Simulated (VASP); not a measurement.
## CaO (Lime): pressure against volume scale, fitted and tested on a withheld row

System: CaO (Lime), 1 Ca and 1 O in the cell, space group Fm-3m. From the study “Quasi-harmonic expansion of CaO (Lime)”.

Method: PBEsol; plane waves and PAW (Ca_sv, O) (VASP 6.6.1). Settings shared by all rows: PAW datasets (Ca_sv, O), PAW release PBE 64, 12×12×12 k-mesh, ENCUT 520 eV, ISMEAR 0, SIGMA 0.05 eV. Phonon-phonon terms beyond the change with volume are left out, and the supercell is small, so the curves are least sure at high temperature.

Computed values, one withheld:

| volume scale | pressure (GPa) |
| --- | --- |
| 0.98 | ? |
| 1 | -0.005 |
| 1.02 | -2.196 |
| 1.04 | -4.163 |
| 1.06 | -5.930 |
| 1.08 | -7.516 |

**Question.** Fit the rows given and predict the pressure at volume scale = 0.98.

**Law.** The bulk modulus is B = −dP/d ln V, and it changes with volume, so the pressure is fitted as a parabola in u = ln(V/1.04). In symbols, P = c0 + c1 u + c2 u², with pressure in GPa.

**Fit.** Least squares on 5 rows gives c0 = -4.16343, c1 = -97.2091 and c2 = 223.445.

```
volume scale          u  computed      fit  computed − fit
           1  -0.039221    -0.005  -0.0071          0.0021
        1.02  -0.019418    -2.196  -2.1916         -0.0044
        1.04          0    -4.163  -4.1634          0.0004
        1.06   0.019048    -5.930  -5.9340          0.0040
        1.08    0.03774    -7.516  -7.5139         -0.0021
```

At V = 1.04, where u = 0, the slope gives B = −dP/d ln V = 97.2 GPa. The fit crosses zero pressure at u = -0.0393, V = 0.9999.

**Prediction.** At volume scale = 0.98, u = -0.059423, so the law predicts 2.4021 GPa. The computed value is 2.436 GPa, 0.0339 above the prediction (1.4 % of it). The row lies beyond the fitted rows, so this is an extrapolation. The miss is 11 times the rms residual of the fit, 0.0030.

Wall times in the study that this comes from, which may hold more runs than are used here (VASP, cell relaxation, PBEsol, CaO, 2 atoms, k-mesh 12×12×12, cutoff 520 eV): 6 runs, 6.4 to 9.2 s each, on 12 MPI ranks of Intel Xeon Platinum 8259CL at 2.50GHz (Skylake/Cascade Lake), shared host.

[Lines on the potential files, build, host, timing and source positions are cut from VASP's logs without a mark.]

[Logs are printed without paths, hosts, clocks, repeated set-up lines and the standing remarks that a program may print on its own settings, such as how far it seeks lower states.]

[Hosts, paths, dates, database ids (printed as entryN), source tags and the programs' standing remarks are cut or masked in the printed files.]

[In band tables of VASP the shares of atoms and orbitals are scaled to a sum of 1 inside the atoms' spheres.]
